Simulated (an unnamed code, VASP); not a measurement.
# SnS2 (Berndtite-2T) in two plane-wave programs

Wanted: the spread between two codes on one cell, functional and k mesh. The cell is taken from a series of runs on this material, whose earlier steps may have relaxed, scaled, displaced or heated it; both programs get it as it stands.

Program: the unnamed code. Level of theory: plane waves, with VASP 6.6.1 beside it; PBE with D3(BJ). Results are calculated unless marked as measured.

### Step 1. Set-up

It takes space group P-3m1 (No. 164, trigonal). The conventional cell has a = 3.668 Å, b = 3.668 Å, c = 5.809 Å, α = 90.00°, β = 90.00°, γ = 120.00°. Sn has 6 S at 2.58 Å nearest. Nearest to S lie 3 Sn at 2.58 Å. Farther neighbours and most contacts between anions are not listed.

### Step 2. VASP: relaxation of cell and atoms, PBE with D3(BJ)

The relaxed volume is the usual yardstick between codes: in a stiff, nearly cubic crystal its relative difference is about their pressure difference at one cell divided by the bulk modulus.

Lines of VASP's logs that name or quote its potential files are left out.

The input, INCAR:

```
SYSTEM = SnS2
PREC = Accurate
ENCUT = 500
EDIFF = 1E-07
NELM = 120
ISMEAR = 0
SIGMA = 0.01
LREAL = .FALSE.
ALGO = Normal
GGA = PE
IVDW = 12
NBANDS = 19
LORBIT = 11
LWAVE = .FALSE.
LCHARG = .FALSE.
ISIF = 3
IBRION = 2
NSW = 80
EDIFFG = -0.005
LASPH = .TRUE.
GGA_COMPAT = .FALSE.
NELMIN = 4
EFERMI = MIDGAP
KPAR = 2
```

The input, POSCAR:

```
SnS2
1.0
    3.6684880000      0.0000000000      0.0000000000
   -1.8342440000      3.1770040000      0.0000000000
    0.0000000000      0.0000000000      5.8092480000
Sn S
1 2
Direct
    0.0000000000      0.0000000000      0.0000000000
    0.3333333858      0.6666667716      0.2545059188
    0.6666666142      0.3333332284      0.7454940812
```

The input, KPOINTS:

```
Automatic mesh
0
Gamma
9 9 4
0 0 0
```

Potentials, in the order of the species: Sn_d and S (PBE family, release 64).

Command:

```bash
$ mpirun -np 2 vasp_std
```

Numbers of over 12 decimals in the logs are rounded to 6 here.

Log:

```text
[banner, memory and clock lines left out]
running    2 mpi-ranks, on    1 nodes
 distrk:  each k-point on    1 cores,    2 groups
 distr:  one band on    1 cores,    1 groups

 POSCAR found type information on POSCAR SnS
 POSCAR found :  2 types and       3 ions
 LDA part: xc-table for (Slater+PW92), standard interpolation
 POSCAR, INCAR and KPOINTS ok, starting setup
 FFT: planning ... GRIDC
 FFT: planning ... GRID_SOFT
 FFT: planning ... GRID
 WAVECAR not read
 entering main loop
       N       E                     dE             d eps       ncg     rms          rms(c)
DAV:   1     0.213663957411E+03    0.21366E+03   -0.12221E+04  1664   0.159E+03
DAV:   2     0.123650299537E+02   -0.20130E+03   -0.19435E+03  1713   0.415E+02
DAV:   3    -0.127031193557E+02   -0.25068E+02   -0.24467E+02  2009   0.124E+02
DAV:   4    -0.136297952208E+02   -0.92668E+00   -0.92457E+00  2047   0.247E+01
DAV:   5    -0.136540581819E+02   -0.24263E-01   -0.24258E-01  2358   0.418E+00    0.863E+00
DAV:   6    -0.131766241077E+02    0.47743E+00   -0.10314E+00  2489   0.111E+01    0.624E+00
DAV:   7    -0.131538048220E+02    0.22819E-01   -0.28597E-01  1962   0.340E+00    0.210E+00
DAV:   8    -0.131534677018E+02    0.33712E-03   -0.26787E-02  2195   0.161E+00    0.643E-01
DAV:   9    -0.131538632326E+02   -0.39553E-03   -0.28456E-03  1910   0.411E-01    0.161E-01
DAV:  10    -0.131538578092E+02    0.54234E-05   -0.37115E-04  2107   0.135E-01    0.742E-02
DAV:  11    -0.131539112068E+02   -0.53398E-04   -0.80368E-05  1751   0.562E-02    0.241E-02
DAV:  12    -0.131539108575E+02    0.34929E-06   -0.35135E-06  2170   0.131E-02    0.153E-02
DAV:  13    -0.131539127449E+02   -0.18873E-05   -0.38248E-06  1772   0.144E-02    0.571E-03
DAV:  14    -0.131539127468E+02   -0.19604E-08   -0.95778E-08  1666   0.233E-03
   1 F= -.14138313E+02 E0= -.14138313E+02  d E =-.141383E+02
[...]
2 F= -.14138325E+02 E0= -.14138325E+02  d E =-.117605E-04
[...]
3 F= -.14138343E+02 E0= -.14138343E+02  d E =-.298202E-04
[...]
4 F= -.14138343E+02 E0= -.14138343E+02  d E =-.299280E-04
[...]
5 F= -.14138347E+02 E0= -.14138347E+02  d E =-.430799E-05
[...]
6 F= -.14138352E+02 E0= -.14138352E+02  d E =-.876648E-05
 curvature:  -1.71 expect dE=-0.907E-05 dE for cont linesearch -0.215E-08
 trial: gam= 0.97781 g(F)=  0.111E-09 g(S)=  0.530E-05 ort =-0.860E-07 (trialstep = 0.756E+00)
 search vector abs. value=  0.108E-04
 bond charge predicted
       N       E                     dE             d eps       ncg     rms          rms(c)
DAV:   1    -0.131518295675E+02    0.18868E-03   -0.54123E-04  1917   0.217E-01    0.196E-02
DAV:   2    -0.131518226248E+02    0.69427E-05   -0.39852E-05  2130   0.711E-02    0.108E-02
DAV:   3    -0.131518199294E+02    0.26954E-05   -0.46387E-06  2126   0.293E-02    0.493E-03
DAV:   4    -0.131518198796E+02    0.49813E-07   -0.95605E-07  2447   0.110E-02
   7 F= -.14138355E+02 E0= -.14138355E+02  d E =-.356296E-05
 ZBRENT: can't locate minimum, use default step
 trial-energy change:   -0.000004  1 .order   -0.000004   -0.000004   -0.000003
 step:   3.0227(harm=  6.2568)  dis= 0.00104  next Energy=   -14.138368 (dE=-0.163E-04)
 reached required accuracy - stopping structural energy minimisation
```

Parts of OUTCAR (step 2):

```text
ion  position               nearest neighbor table
   1  0.000  0.000  0.000-   3 2.58   2 2.58   3 2.58   2 2.58   3 2.58   2 2.58
   2  0.333  0.667  0.255-   1 2.58   1 2.58   1 2.58
   3  0.667  0.333  0.745-   1 2.58   1 2.58   1 2.58

  LATTYP: Found a hexagonal cell.
 ALAT       =     3.6684880000
 C/A-ratio  =     1.5835537693

 Subroutine GETGRP returns: Found 12 space group operations
 (whereof 12 operations were pure point group operations)

The static configuration has the point symmetry D_3d.

 Found     43 irreducible k-points:

   k-points           NKPTS =     43   k-points in BZ     NKDIM =     43   number of bands    NBANDS=     19

   dimension x,y,z NGX =    28 NGY =   28 NGZ =   42
   dimension x,y,z NGXF=    56 NGYF=   56 NGZF=   84

   ENCUT  =  500.0 eV  36.75 Ry    6.06 a.u.   6.69  6.69 10.59*2*pi/ulx,y,z

   NELECT =      26.0000    total number of electrons

 k-points in reciprocal lattice and weights: Automatic mesh
   0.00000000  0.00000000  0.00000000       0.003
   0.11111111  0.00000000  0.00000000       0.019
   0.22222222  0.00000000  0.00000000       0.019
   0.33333333  0.00000000  0.00000000       0.019
   0.44444444  0.00000000  0.00000000       0.019
   0.11111111  0.11111111  0.00000000       0.019
   0.22222222  0.11111111  0.00000000       0.037
   0.33333333  0.11111111  0.00000000       0.037
   0.44444444  0.11111111  0.00000000       0.019
[...]
0.33333333  0.22222222  0.50000000       0.037
   0.33333333  0.33333333  0.50000000       0.006

 Edisp (eV)   -0.98633

 average (electrostatic) potential at core
       1-101.7486       2 -85.7101       3 -85.7101

 E-fermi :   5.5044

 k-point     1 :       0.0000    0.0000    0.0000
  band No.  band energies     occupation
    ...
      9       4.1323      2.00000
     10       4.1323      2.00000
     11       4.3694      2.00000
     12       4.3694      2.00000
     13       4.8513      2.00000
     14       6.6016      0.00000
     15       8.3897      0.00000
     16      10.1833      0.00000
     17      10.1834      0.00000
     18      13.8241      0.00000
    ...

 k-point     2 :       0.1111    0.0000    0.0000
  band No.  band energies     occupation
    ...
      9       3.0289      2.00000
     10       3.6736      2.00000
     11       3.8854      2.00000
     12       4.5851      2.00000
     13       4.8498      2.00000
     14       7.2952      0.00000
     15       8.9935      0.00000
     16       9.9154      0.00000
     17      10.4162      0.00000
     18      13.2944      0.00000
    ...

 k-point     3 :       0.2222    0.0000    0.0000
  band No.  band energies     occupation
    ...
      9       1.6017      2.00000
     10       2.8467      2.00000
     11       3.0558      2.00000
     12       4.6381      2.00000
     13       4.6958      2.00000
     14       7.4697      0.00000
     15       9.3503      0.00000
     16      10.7630      0.00000
     17      10.7952      0.00000
     18      12.1178      0.00000
    ...

 Edisp (eV)   -0.98654

  Total       0.00893     0.00893    -0.01323     0.00000    -0.00000     0.00000
  in kB       0.21184     0.21184    -0.31372     0.00000    -0.00000     0.00000
  external pressure =        0.04 kB  Pullay stress =        0.00 kB

  energy-cutoff  :      500.00
  volume of cell :       67.57
      direct lattice vectors                 reciprocal lattice vectors
     3.666204294 -0.000000000 -0.000000000     0.272761668  0.157479013  0.000000000
    -1.833102147  3.175026252  0.000000000     0.000000000  0.314958026  0.000000000
    -0.000000000 -0.000000000  5.804750195     0.000000000  0.000000000  0.172272702

 POSITION                                       TOTAL-FORCE (eV/Angst)
 -----------------------------------------------------------------------------------
      1.83310      3.17503     -0.00000         0.000000     -0.000000      0.000000
      0.00000      2.11668      1.47863         0.000000      0.000000      0.000057
      1.83310      1.05834      4.32612        -0.000000     -0.000000     -0.000057
 -----------------------------------------------------------------------------------
    total drift:                               -0.000000      0.000000     -0.000000

  FREE ENERGIE OF THE ION-ELECTRON SYSTEM (eV)
  ---------------------------------------------------
  free  energy   TOTEN  =       -14.1383551580 eV

  energy  without entropy=      -14.1383551580  energy(sigma->0) =      -14.13835516

 reached required accuracy - stopping structural energy minimisation

 total charge
# of ion       s       p       d       tot
------------------------------------------
    1        1.022   1.031  10.139  12.193
    2        1.367   2.333   0.000   3.700
    3        1.367   2.333   0.000   3.700
--------------------------------------------------
tot          3.756   5.698  10.139  19.593

[... 3 further parts left out ...]
```

CONTCAR:

```
SnS2
   1.00000000000000
     3.6662042941067141   -0.0000000000000000   -0.0000000000000000
    -1.8331021470533571    3.1750262523109316    0.0000000000000000
    -0.0000000000000000   -0.0000000000000001    5.8047501946357558
  Sn              S
     1     2
Direct
     1.0000000000000000    1.0000000000000000    0.0000000000000000
     0.3333333858000032    0.6666667715999992    0.2547277472050824
     0.6666666141999968    0.3333332284000008    0.7452722527949175
```

The run keeps the 12 symmetry operations of its start, so it cannot find a distortion of lower symmetry.

### Step 3. The unnamed code: relaxation of cell and atoms, PBE with D3(BJ)

The unnamed code runs on its default PAW (the set named soft_2) files.

The same cell, functional and mesh now go to the unnamed code, which takes its cutoff from its data sets.

The input, input.yaml:

```yaml
crystal:
  lattice:
    - [3.668488023, 0.0, 0.0]
    - [-1.8342440115, 3.1770038214, 0.0]
    - [0.0, 0.0, 5.8092477648]
  atoms:
    - { symbol: Sn, position: [0.0, 0.0, 0.0] }
    - { symbol: S, position: [0.3333333333, 0.6666666667, 0.254505961] }
    - { symbol: S, position: [0.6666666667, 0.3333333333, 0.745494039] }
kpoints:
  mp_grid: { grid: [9, 9, 4] }
hamiltonian:
  xc: pbe
  dispersion: d3bj
scf:
  occupations: { method: fixed }
output:
  forces: true
  stress: true
  eigenvalues: true
relax:
  adjacent_minimum: "off"
  f_tol: 0.001
  max_steps: 60
  cell: { stress_tol: 0.01 }
```

Command:

```bash
$ dft run input.yaml --threads 8 --pin off --max-ram 14336MiB --backend cpu --events-out ev --progress --plain --runs-dir out
```

Log:

```text
Engine: dft, x86_64-unknown-linux-gnu
Pseudopotentials: kind: paw
Pseudopotential: Sn, paw, valence charge 14, recommended cutoff 420 eV (normal), Sn.paw
Pseudopotential: S, paw, valence charge 6, recommended cutoff 420 eV (normal), S.paw
Functional definition: PBE
  parameter kappa = 0.804
  parameter beta = 0.066725
  exchange = pbe_x(kappa = kappa, mu = beta*pi^2/3)
  correlation = pbe_c(beta = beta)
Crystal: 3 atoms, lattice volume = 67.706 Å³
Basis set: ecut = 420 eV, 1315 PW (Γ), exchange–correlation on 50×50×80 points (8 copies of the dense FFT grid, shifted against one another)
Bands: 17, of which v1, the nominal top of the filled ones, is band 13 counted from 1 (12 counted from 0)
Symmetry: 12 space group operations
Space group: P-3m1 (ITA 164), of the structure as read, at distance tolerance 4.1e-5 Å
k-points: 43 of 324
Non-local potential: Sn, projectors of the file, l = 0: 2, l = 1: 2, l = 2: 2, l = 3: 2
Non-local potential: S, projectors of the file, l = 0: 2, l = 1: 2, l = 2: 2
PAW form: soft (Blöchl's): semilocal exchange-correlation on the pseudo side does not see the compensation charge
PAW one-centre angular grid: Sn, 590 points (default); XC on 64 Gauss nodes
PAW one-centre angular grid: S, 110 points (default); XC on 64 Gauss nodes
Initial density: superposition of atomic densities (neutral atoms: chi_scale 0, normalization atom), corrected by the library's trained network
Initial wavefunctions: pseudopotential atomic-orbital guess
Functional: x = pbe(κ = 0.804, μ = 0.219515), c = pbe(β = 0.066725)
SCF iter   1: F=—  HF=-7830.400150 eV  |F-HF|=—  |Δ(HF+E_count)|=         —  Δρ=1.11e-3  dr2=5.77e-4  ethr=1.77e-3  ⟨swp⟩=5.0  Hψ=3425  notcnv=0  defer=80
preconditioner: auto → Resta (q_TF=auto, 2.326 Å⁻¹)  ε∞=3.1  [insulator: Δε(μ)=1.289 eV  Ē_g=16.029 eV  n_scr=22 (ndim 8)  ℏωp=23.0 eV  f_vac=0.018  ε∞_Penn≈3.1]
SCF iter   2: F=—  HF=-7830.399504 eV  |F-HF|=—  |Δ(HF+E_count)|=   6.46e-4  Δρ=6.03e-4  dr2=2.35e-4  ethr=2.22e-6  ⟨swp⟩=2.0  Hψ=1725  notcnv=0  defer=83
SCF iter   3: F=—  HF=-7830.399691 eV  |F-HF|=—  |Δ(HF+E_count)|=   1.87e-4  Δρ=3.76e-4  dr2=7.33e-5  ethr=9.05e-7  ⟨swp⟩=2.0  Hψ=1379  notcnv=0  defer=83
SCF iter   4: F=—  HF=-7830.399699 eV  |F-HF|=—  |Δ(HF+E_count)|=   8.32e-6  Δρ=1.53e-4  dr2=1.28e-5  ethr=2.82e-7  ⟨swp⟩=2.0  Hψ=955  notcnv=0  defer=81
SCF iter   5: F=—  HF=-7830.399696 eV  |F-HF|=—  |Δ(HF+E_count)|=   3.55e-6  Δρ=4.17e-5  dr2=2.12e-6  ethr=4.92e-8  ⟨swp⟩=2.0  Hψ=1290  notcnv=0  defer=83
SCF iter   6: F=—  HF=-7830.399695 eV  |F-HF|=—  |Δ(HF+E_count)|=   4.85e-7  Δρ=2.21e-5  dr2=3.65e-7  ethr=8.17e-9  ⟨swp⟩=2.2  Hψ=885  notcnv=0  defer=83
SCF iter   7: F=-7830.399695 eV  HF=-7830.399695 eV  |F-HF|=2.25e-8  |Δ(HF+E_count)|=   1.19e-7  Δρ=6.00e-6  dr2=2.54e-8  ethr=3.85e-10  ⟨swp⟩=8.0  Hψ=4133  notcnv=0
SCF 1 converged in 7 iterations: F = -7830.399695 eV  dr2 = 2.54e-8
  greatest PAW one-centre occupation: 0.993 electrons in one spin orbital (limit 2), on the Sn atom at site 0 (counted from 0), in its partial waves of l = 2
relax step   1: F+E_penalty+E_count = -7830.39969529 eV  Δ(F+E_penalty+E_count) = +0.000e0 eV  max|allowed force component| = 2.167e-3 eV/Å  Δτ_max = 0.0000 Å  P = +0.023 GPa  Ω = 67.706 Å³  (7 SCF iters, dr2 threshold 1.00e-7 eV, accepted)
[...]
relax step   2: F+E_penalty+E_count = -7830.39969341 eV  Δ(F+E_penalty+E_count) = +1.872e-6 eV  max|allowed force component| = 3.903e-4 eV/Å  Δτ_max = 0.0002 Å  P = -0.013 GPa  Ω = 67.725 Å³  energy of the carried Pulay correction = -5.160e-6 eV  (4 SCF iters, dr2 threshold 2.77e-9 eV, accepted)
[...]
relax step   3: F+E_penalty+E_count = -7830.39970105 eV  Δ(F+E_penalty+E_count) = -7.639e-6 eV  max|allowed force component| = 1.262e-3 eV/Å  Δτ_max = 0.0005 Å  P = -0.005 GPa  Ω = 67.700 Å³  energy of the carried Pulay correction = +1.498e-6 eV  (4 SCF iters, dr2 threshold 6.25e-10 eV, accepted)
[...]
relax step   4: F+E_penalty+E_count = -7830.39970233 eV  Δ(F+E_penalty+E_count) = -1.273e-6 eV  max|allowed force component| = 2.609e-4 eV/Å  Δτ_max = 0.0000 Å  P = +0.001 GPa  Ω = 67.696 Å³  energy of the carried Pulay correction = +2.600e-6 eV  (4 SCF iters, dr2 threshold 9.96e-11 eV, accepted)
[...]
relax step   5: F+E_penalty+E_count = -7830.39969567 eV  Δ(F+E_penalty+E_count) = +6.660e-6 eV  max|allowed force component| = 2.642e-4 eV/Å  Δτ_max = 0.0000 Å  P = +0.001 GPa  Ω = 67.696 Å³  stress off target by 2.12e-3 GPa  SCF on the basis re-selected at this cell (its energy is not comparable with the rows above)  (6 SCF iters)
basis re-selected at this cell: Δ(F+E_penalty+E_count) = +6.660e-6 eV, ΔP = -0.000 GPa vs the last step (what re-selecting the basis moved, of the pressure what is left beyond the Pulay correction that the steps carried, after the strain that the cell walked since its last selection, with what the two solves' SCF thresholds leave and, on support functions, any second-order correction that the steps lacked; it is no m [...]
SCF converged after 6 iterations
Free energy (F): -7830.399696 eV
Harris-Foulkes:  -7830.399696 eV  (|F-HF|=3.64e-12)
Internal energy: -7830.399696 eV  (E = F + TS)
E sigma→0 (E₀):  -7830.399696 eV
Fermi energy:    6.681442 eV
--- Per-component energies (eV) ---
  E_band       = -117.015980
  E_kinetic    = 400.579622
  E_local      = -1541.610318  (includes V_loc(G=0)·N_el)
  E_nonlocal   = 27.023283
  E_hartree    = 820.344964
  E_xc         = -574.776858
  E_vxc        = -268.845781  (∫ρ·V_xc dr)
  E_paw        = -5343.180466  (= ΣΔE_a)
  E_vpaw       = -374.852749  (= ΣTr[D̂ρ^β])
  E_aug_tail   = 0.000003  (compensation charges beyond the density's cutoff)
  E_ewald      = -1617.795112
  E_disp       = -0.984814  (pairwise vdW)
  E_smearing   = -0.000000  (= −TS)
  E_closure    = 0.000000  (closes the sum)
  Σ components = -7830.399696   (vs F -7830.399696, Δ=0.00e0)
--- Forces (eV/Å), atoms counted from 1 ---
  atom   1  Sn     0.00000000    -0.00000000     0.00000000
  atom   2  S      0.00000000    -0.00000000     0.00026418
  atom   3  S     -0.00000000     0.00000000    -0.00026418
  max |Σ_I F_I| component: 9.86e-31 eV/Å
--- Stress (GPa, compression-positive) ---
        0.000853       0.000000       0.000000
       -0.000000       0.000853      -0.000000
        0.000000      -0.000000       0.002121
  P = ⅓ Tr σ = 0.0013 GPa (0.013 kbar)
--- Band table (eV; the first three rows and the last of 43) ---
  k-point 0: bands = [... 9 lower, 5.9388, 6.1764, 6.1764, 6.6814, 8.3813, 10.1832, 11.9736, 11.9736]
  k-point 1: bands = [... 9 lower, 5.8734, 5.8734, 6.2718, 6.2718, 9.1288, 10.2279, 11.8169, 11.8169]
  k-point 2: bands = [... 9 lower, 5.8307, 5.8307, 6.3451, 6.3451, 9.6197, 10.2590, 11.6714, 11.6714]
  k-point 42: bands = [... 9 lower, 2.5257, 3.0212, 6.3036, 6.3036, 9.5947, 11.8754, 11.8754, 13.5440]
--- Relaxed structure (4 steps of the walk, 4 accepted, 1 SCFs on fresh bases) ---
  F+E_penalty+E_count = -7830.39969567 eV   max|allowed force component| = 2.642e-4 eV/Å   (the final SCF, on the basis selected at the relaxed cell)
  cell:  # Å, volume = 67.6958 Å³
    - [3.669294, 0, -1.4817837698403674e-19]
    - [-1.834647, 3.177702, 0]
    - [-2.3464841642902273e-19, 0, 5.805858]
  atoms:
    - { symbol: Sn, position: [0, 0, 0] }
    - { symbol: S, position: [0.333333, 0.666667, 0.254624] }
    - { symbol: S, position: [0.666667, 0.333333, 0.745376] }
```

The job ended after 1.7 s (8 threads of Intel Xeon Platinum 8488C (Sapphire Rapids), shared host; peak memory 0.5 GiB).

### Step 4. Side by side

Known differences besides the potentials themselves: fixed occupations in the unnamed code, narrow Gaussian smearing in VASP; the cutoff is 420 eV in the unnamed code and 500 eV in VASP; the unnamed code adds a Pulay correction to the stress that steers its cell, VASP none. Total energies have different zeros and are not compared.

The two programs side by side:

```tsv
quantity	unnamed code	VASP	difference
volume (Å³)	67.70	67.57	+0.19 %
edge a after relaxation, in the typed setting (Å)	3.669	3.666	+0.08 %
edge c after relaxation, in the typed setting (Å)	5.806	5.805	+0.02 %
```

(Continued in part 2 of 2.)

[Lines on the potential files, build, host, timing and source positions are cut from VASP's logs without a mark.]

[Logs are printed without paths, hosts, clocks, repeated set-up lines and the standing remarks that a program may print on its own settings, such as how far it seeks lower states.]

[Hosts, paths, dates, database ids (printed as entryN), source tags and the programs' standing remarks are cut or masked in the printed files.]

[VASP runs that did not converge can be left out without a line of their own.]
